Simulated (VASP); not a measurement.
# BiSb (R3m) in VASP: single point with PBE

Aim: the single point of BiSb with PBE.

All numbers are computed with VASP 6.6.1; they aren't measurements. Logs are shortened: lines on timing, memory, paths and dates and some standing lists are left out, and cuts for length are marked.

### Step 1. The cell of the first run

The structure is trigonal, space group R3m (No. 160). Conventional cell: a = 4.485 Å, b = 4.485 Å, c = 11.868 Å, α = 90.00°, β = 90.00°, γ = 120.00°. Around Sb (site symmetry 3m) lie 3 Bi at 3.03 Å. Bi (site symmetry 3m) is surrounded by 3 Sb at 3.03 Å.

The cell comes from a database or a generator and needn't be the stable form of this composition.

### Step 2. Single point, PBE (the same crystal in its conventional cell)

Contents of INCAR:

```
SYSTEM = BiSb
  PREC = Accurate
  ENCUT = 520
  EDIFF = 1E-7
  ISMEAR = 0
  SIGMA = 0.01
  LREAL = .FALSE.
  LASPH = .TRUE.
  NELM = 100
  ALGO = Fast
  ISIF = 2
  LWAVE = .FALSE.
  LCHARG = .TRUE.
  GGA = PE
  LELF = .TRUE.
  LVHAR = .TRUE.
  NBANDS = 39
```

Contents of KPOINTS:

```
regular mesh
0
G
  9 9 4
  0 0 0
```

Contents of POSCAR:

```
BiSb
1.0
    4.4845862169      0.0000000000      0.0000000000
   -2.2422931084      3.8837655893      0.0000000000
    0.0000000000      0.0000000000     11.8681942453
Sb Bi
3 3
Direct
    0.0000000000      0.0000000000      0.2330613508
    0.6666666667      0.3333333333      0.5663946841
    0.3333333333      0.6666666667      0.8997280175
    0.6666666667      0.3333333333      0.1002733325
    0.3333333333      0.6666666667      0.4336066659
    0.0000000000      0.0000000000      0.7669399992
```

Potentials or basis: VASP PAW PBE potentials, release 64 (Sb, Bi_d).

The run is started by

```bash
$ cat potpaw_PBE.64/Sb/POTCAR potpaw_PBE.64/Bi_d/POTCAR > POTCAR
$ mpirun -np 1 vasp_std > vasp.out
```

OUTCAR:

```text
SYSTEM = BiSb
   PREC = Accurate
   ENCUT = 520
   EDIFF = 1E-7
   ISMEAR = 0
   LREAL = .FALSE.
   LASPH = .TRUE.
   NELM = 100
   ISIF = 2
   GGA = PE

 ion  position               nearest neighbor table
   1  0.000  0.000  0.233-   4 3.03   4 3.03   4 3.03   5 3.52   5 3.52   5 3.52
   2  0.667  0.333  0.566-   5 3.03   5 3.03   5 3.03   6 3.52   6 3.52   6 3.52
   3  0.333  0.667  0.900-   6 3.03   6 3.03   6 3.03   4 3.52   4 3.52   4 3.52
   4  0.667  0.333  0.100-   1 3.03   1 3.03   1 3.03   3 3.52   3 3.52   3 3.52
   5  0.333  0.667  0.434-   2 3.03   2 3.03   2 3.03   1 3.52   1 3.52   1 3.52
   6  0.000  0.000  0.767-   3 3.03   3 3.03   3 3.03   2 3.52   2 3.52   2 3.52

  LATTYP: Found a hexagonal cell.
 ALAT       =     4.4845862169
 C/A-ratio  =     2.6464413150

  Lattice vectors:

 A1 = (   4.4845862169,   0.0000000000,   0.0000000000)
 A2 = (  -2.2422931084,   3.8837655893,   0.0000000000)
 A3 = (   0.0000000000,   0.0000000000,  11.8681942453)

Analysis of symmetry for initial positions (statically):
=====================================================================
 Subroutine PRICEL returns following result:

  LATTYP: Found a trigonal (rhomboedric) cell.
 ALAT       =     4.7280319518
 COS(alpha) =     0.5501642636

  Lattice vectors:

 A1 = (   0.0000000002,  -2.5891770597,   3.9560647480)
 A2 = (   2.2422931080,   1.2945885300,   3.9560647492)
 A3 = (  -2.2422931082,   1.2945885296,   3.9560647480)

   3 primitive cells build up your supercell.

 Routine SETGRP: Setting up the symmetry group for a
 hexagonal supercell.

 Subroutine GETGRP returns: Found  6 space group operations
 (whereof  6 operations were pure point group operations)
 out of a pool of 24 trial point group operations.

The static configuration has the point symmetry C_3v.

Analysis of symmetry for dynamics (positions and initial velocities):
=====================================================================
 Subroutine PRICEL returns following result:

  LATTYP: Found a trigonal (rhomboedric) cell.
 ALAT       =     4.7280319518
 COS(alpha) =     0.5501642636

  Lattice vectors:

 A1 = (   0.0000000002,  -2.5891770597,   3.9560647480)
 A2 = (   2.2422931080,   1.2945885300,   3.9560647492)
 A3 = (  -2.2422931082,   1.2945885296,   3.9560647480)

   3 primitive cells build up your supercell.

 Routine SETGRP: Setting up the symmetry group for a
 hexagonal supercell.

 Subroutine GETGRP returns: Found  6 space group operations
 (whereof  6 operations were pure point group operations)
 out of a pool of 24 trial point group operations.

The dynamic configuration has the point symmetry C_3v.

 Subroutine INISYM returns: Found  6 space group operations
 (whereof  6 operations are pure point group operations),
 and found     3 'primitive' translations

----------------------------------------------------------------------------------------

                                     Primitive cell

  volume of cell :      68.9031

  direct lattice vectors                    reciprocal lattice vectors
     0.000000000 -2.589177060  3.956064748    -0.000000000 -0.257482069  0.084258816
     2.242293108  1.294588530  3.956064749     0.222986013  0.128741035  0.084258816
    -2.242293108  1.294588530  3.956064748    -0.222986013  0.128741035  0.084258816

  length of vectors
     4.728031952  4.728031953  4.728031952     0.270918002  0.270918002  0.270918003

  position of ions in fractional coordinates (direct lattice)
     0.233061351  0.233061351  0.233061351
     0.766939999  0.766939999  0.766939999

  ion indices of the primitive-cell ions
   primitive index   ion index
                 1           1
                 2           6

----------------------------------------------------------------------------------------

 KPOINTS: regular mesh

Automatic generation of k-mesh.
 Grid dimensions read from file:
 generate k-points for:    9    9    4

 Generating k-lattice:

  Cartesian coordinates                     Fractional coordinates (reciprocal lattice)
     0.024776224  0.014304559  0.000000000     0.111111111  0.000000000  0.000000000
     0.000000000  0.028609119  0.000000000     0.000000000  0.111111111  0.000000000
     0.000000000  0.000000000  0.021064704     0.000000000  0.000000000  0.250000000

  Length of vectors
     0.028609119  0.028609119  0.021064704

  Shift w.r.t. Gamma in fractional coordinates (k-lattice)
     0.000000000  0.000000000  0.000000000

 Subroutine IBZKPT returns following result:
 ===========================================

 Found     43 irreducible k-points:

 Following reciprocal coordinates:
            Coordinates               Weight
  0.000000  0.000000  0.000000      1.000000
  0.111111  0.000000  0.000000      6.000000
  0.222222  0.000000  0.000000      6.000000
  0.333333  0.000000  0.000000      6.000000
  0.444444  0.000000  0.000000      6.000000
  0.111111  0.111111  0.000000      6.000000
[... 16 lines left out ...]
  0.222222  0.111111  0.250000     12.000000
 -0.111111  0.333333  0.250000     12.000000
 [... further k-points ...]
   k-points           NKPTS =     43   k-points in BZ     NKDIM =     43   number of bands    NBANDS=     39
   number of dos      NEDOS =    301   number of ions     NIONS =      6
   total plane-waves  NPLWV = 116640
   dimension x,y,z NGX =    36 NGY =   36 NGZ =   90
   dimension x,y,z NGXF=    72 NGYF=   72 NGZF=  180
   ions per type =               3   3
   NGX,Y,Z   is equivalent  to a cutoff of  13.35, 13.35, 12.61 a.u.
   NGXF,Y,Z  is equivalent  to a cutoff of  26.69, 26.69, 25.21 a.u.
 SYSTEM =  BiSb
   PREC   = accura    normal or accurate (medium, high low for compatibility)
   ISTART =      0    job   : 0-new  1-cont  2-samecut
   ICHARG =      2    charge: 1-file 2-atom 10-const
   ISPIN  =      1    spin polarized calculation?
   LNONCOLLINEAR =      F non collinear calculations
   LSORBIT =      F    spin-orbit coupling
   LASPH  =      T    aspherical Exc in radial PAW
   ENCUT  =  520.0 eV  38.22 Ry    6.18 a.u.   8.34  8.34 22.07*2*pi/ulx,y,z
   NELM   =    100;   NELMIN=  2; NELMDL= -5     # of ELM steps
   EDIFF  = 0.1E-06   stopping-criterion for ELM
   LREAL  =      F    real-space projection
   EDIFFG = 0.1E-05   stopping-criterion for IOM
   NSW    =      0    number of steps for IOM
   IBRION =     -1    ionic relax: 0-MD 1-quasi-New 2-CG
   NFREE  =      0    steps in history (QN), initial steepest desc. (CG)
   ISIF   =      2    stress and relaxation
   ISYM   =      2    0-nonsym 1-usesym 2-fastsym
   POTIM  = 0.5000    time-step for ionic-motion
   TEBEG  =    0.0;   TEEND  =   0.0 temperature during run
   PSTRESS=    0.0 pullay stress
   NELECT =      60.0000    total number of electrons
   NUPDOWN=      -1.0000    fix difference up-down
   EMIN   =  10.00;   EMAX   =-10.00  energy-range for DOS
   EFERMI =   0.00;   METHOD = LEGACY
   ISMEAR =     0;   SIGMA  =   0.01  broadening in eV -4-tet -1-fermi 0-gaus
   EFERMI_NEDOS =   21; number of points for ismear=-14 and -15
   IALGO  =     68    algorithm
   IMIX   =      4    mixing-type and parameters
     AMIX     =   0.40;   BMIX     =  1.00
     AMIX_MAG =   1.60;   BMIX_MAG =  1.00
  volume/ion in A,a.u.               =      34.45       232.49
  Fermi-wavevector in a.u.,A,eV,Ry     =   1.083940  2.048350 15.985837  1.174926
  Thomas-Fermi vector in A             =   2.220018
   LORBIT       =      0    0 simple, 1 ext, 2 COOP (PROOUT), +10 PAW based schemes
   GGA     = PE    functional components
   LHFCALC =     F    Hartree Fock is set to
   AEXX    =    0.0000 exact exchange contribution
   IVDW    =     0    specifies the selected vdW correction
   LEPSILON=     F    determine dielectric tensor
   LRPA    =     F    only Hartree local field effects (RPA)
 non-spin polarized calculation
 RMM-DIIS sequential band-by-band and
 Gauss-broadening in eV      SIGMA  =   0.01
  energy-cutoff  :      520.00
  volume of cell :      206.71
 maximum number of plane-waves:      5655
 NGX is ok and might be reduce to    36
   NGX = 17   NGY = 17   NGZ = 45

 number of electron      60.0000013 magnetization

 Free energy of the ion-electron system (eV)
  ---------------------------------------------------
  ext. energy  EPLUGINS =         0.00000000
  ---------------------------------------------------
  free energy    TOTEN  =       -24.13887183 eV

  energy without entropy =      -24.13887183  energy(sigma->0) =      -24.13887183

 E-fermi :   6.0678     XC(G=0):  -9.2957

 val. band max:        6.0041082043   @ k =   0.0000   0.2222   0.2500
 cond. band min:       6.1310945583   @ k =   0.4444   0.0000   0.5000
 fundamental gap:      0.1269863540
 Fermi energy:         6.0678275629

 k-point     1 :       0.0000    0.0000    0.0000
  band No.  band energies     occupation
      1     -16.7767      2.00000
      2     -16.7767      2.00000
      3     -16.7767      2.00000
      4     -16.7767      2.00000
      5     -16.7743      2.00000
      6     -16.7743      2.00000
[... 31 lines left out ...]
     38       8.9009      0.00000
     39       8.9009      0.00000

 k-point     2 :       0.1111    0.0000    0.0000
  band No.  band energies     occupation
      1     -16.7782      2.00000
      2     -16.7769      2.00000
      3     -16.7764      2.00000
      4     -16.7752      2.00000
      5     -16.7751      2.00000
      6     -16.7737      2.00000
[... 31 lines left out ...]
     38       8.8545      0.00000
     39       9.0233      0.00000

 k-point     3 :       0.2222    0.0000    0.0000
  band No.  band energies     occupation
      1     -16.7810      2.00000
      2     -16.7786      2.00000
      3     -16.7774      2.00000
      4     -16.7750      2.00000
      5     -16.7726      2.00000
      6     -16.7725      2.00000
[... 31 lines left out ...]
     38       9.3786      0.00000
     39      10.1932      0.00000

 k-point     4 :       0.3333    0.0000    0.0000
  band No.  band energies     occupation
      1     -16.7841      2.00000
      2     -16.7808      2.00000
      3     -16.7802      2.00000
      4     -16.7737      2.00000
      5     -16.7722      2.00000
      6     -16.7700      2.00000
[... 31 lines left out ...]
     38      10.1927      0.00000
     39      10.7501      0.00000
[... 754 lines left out ...]
     38       9.4981      0.00000
     39       9.6276      0.00000

 k-point    23 :       0.2222    0.1111    0.2500
  band No.  band energies     occupation
      1     -16.7815      2.00000
      2     -16.7811      2.00000
      3     -16.7784      2.00000
      4     -16.7735      2.00000
      5     -16.7734      2.00000
      6     -16.7715      2.00000
[... 31 lines left out ...]
     38       9.6727      0.00000
     39      10.6732      0.00000

 k-point    24 :      -0.1111    0.3333    0.2500
  band No.  band energies     occupation
      1     -16.7821      2.00000
      2     -16.7795      2.00000
      3     -16.7794      2.00000
      4     -16.7738      2.00000
      5     -16.7724      2.00000
      6     -16.7721      2.00000
[... 31 lines left out ...]
     38       9.8038      0.00000
     39      10.5910      0.00000

 [... further k-points ...]

------------------------ aborting loop because EDIFF is reached ----------------------------------------

  FORCE on cell =-STRESS in cart. coord.  units (eV):
  Direction    XX          YY          ZZ          XY          YZ          ZX
  --------------------------------------------------------------------------------------
  -------------------------------------------------------------------------------------
  Total       -0.0342325     -0.0342325     -0.1624269     -0.0000000      0.0000000      0.0000000
  in kB       -0.2653318     -0.2653318     -1.2589503     -0.0000000      0.0000000      0.0000000
  external PRESSURE =      -0.5965380 kB  Pullay stress =       0.0000000 kB

 VOLUME and BASIS-vectors are now :
 -----------------------------------------------------------------------------
  energy-cutoff  :      520.00
  volume of cell :      206.71
      direct lattice vectors                 reciprocal lattice vectors
     4.484586217  0.000000000  0.000000000     0.222986013  0.128741035  0.000000000
    -2.242293108  3.883765589  0.000000000     0.000000000  0.257482069  0.000000000
     0.000000000  0.000000000 11.868194245     0.000000000  0.000000000  0.084258816

 POSITION                                       TOTAL-FORCE (eV/Angst)
 -----------------------------------------------------------------------------------
      0.00000      0.00000      2.76602         0.000000     -0.000000      0.005543
      2.24229      1.29459      6.72208         0.000000     -0.000000      0.005543
     -0.00000      2.58918     10.67815         0.000000      0.000000      0.005543
      2.24229      1.29459      1.19006        -0.000000      0.000000     -0.005543
     -0.00000      2.58918      5.14613        -0.000000      0.000000     -0.005543
      0.00000      0.00000      9.10219         0.000000      0.000000     -0.005543
 -----------------------------------------------------------------------------------
    total drift:                               -0.000000      0.000000      0.001404

  FREE ENERGIE OF THE ION-ELECTRON SYSTEM (eV)
  ---------------------------------------------------
  free  energy   TOTEN  =       -24.1388718287 eV

  energy  without entropy=      -24.1388718287  energy(sigma->0) =      -24.13887183
```

Wall time 7.6 min (1 thread of Intel Xeon Platinum 8488C (Sapphire Rapids), shared host); peak memory 0.5 GiB.

What came out:

* Free energy: -24.1389 eV
* Pressure: -0.1 GPa
* Largest force: 0.006 eV/Å
* Band gap on the k mesh: 0.13 eV

Forces in eV/Å, atoms in the order of the input:
```
Sb   0.000  0.000  0.006
Sb   0.000  0.000  0.006
Sb   0.000  0.000  0.006
Bi   0.000  0.000 -0.006
Bi   0.000  0.000 -0.006
Bi   0.000  0.000 -0.006
```

Stress tensor (GPa, compression positive):
```
-0.03  0.00  0.00
 0.00 -0.03  0.00
 0.00  0.00 -0.13
```

Caveat: spin-orbit coupling is left out, which as a rule narrows the gap of such compounds by several tenths of an eV; an odd mesh through Γ misses points on the zone boundary, where band edges often lie.
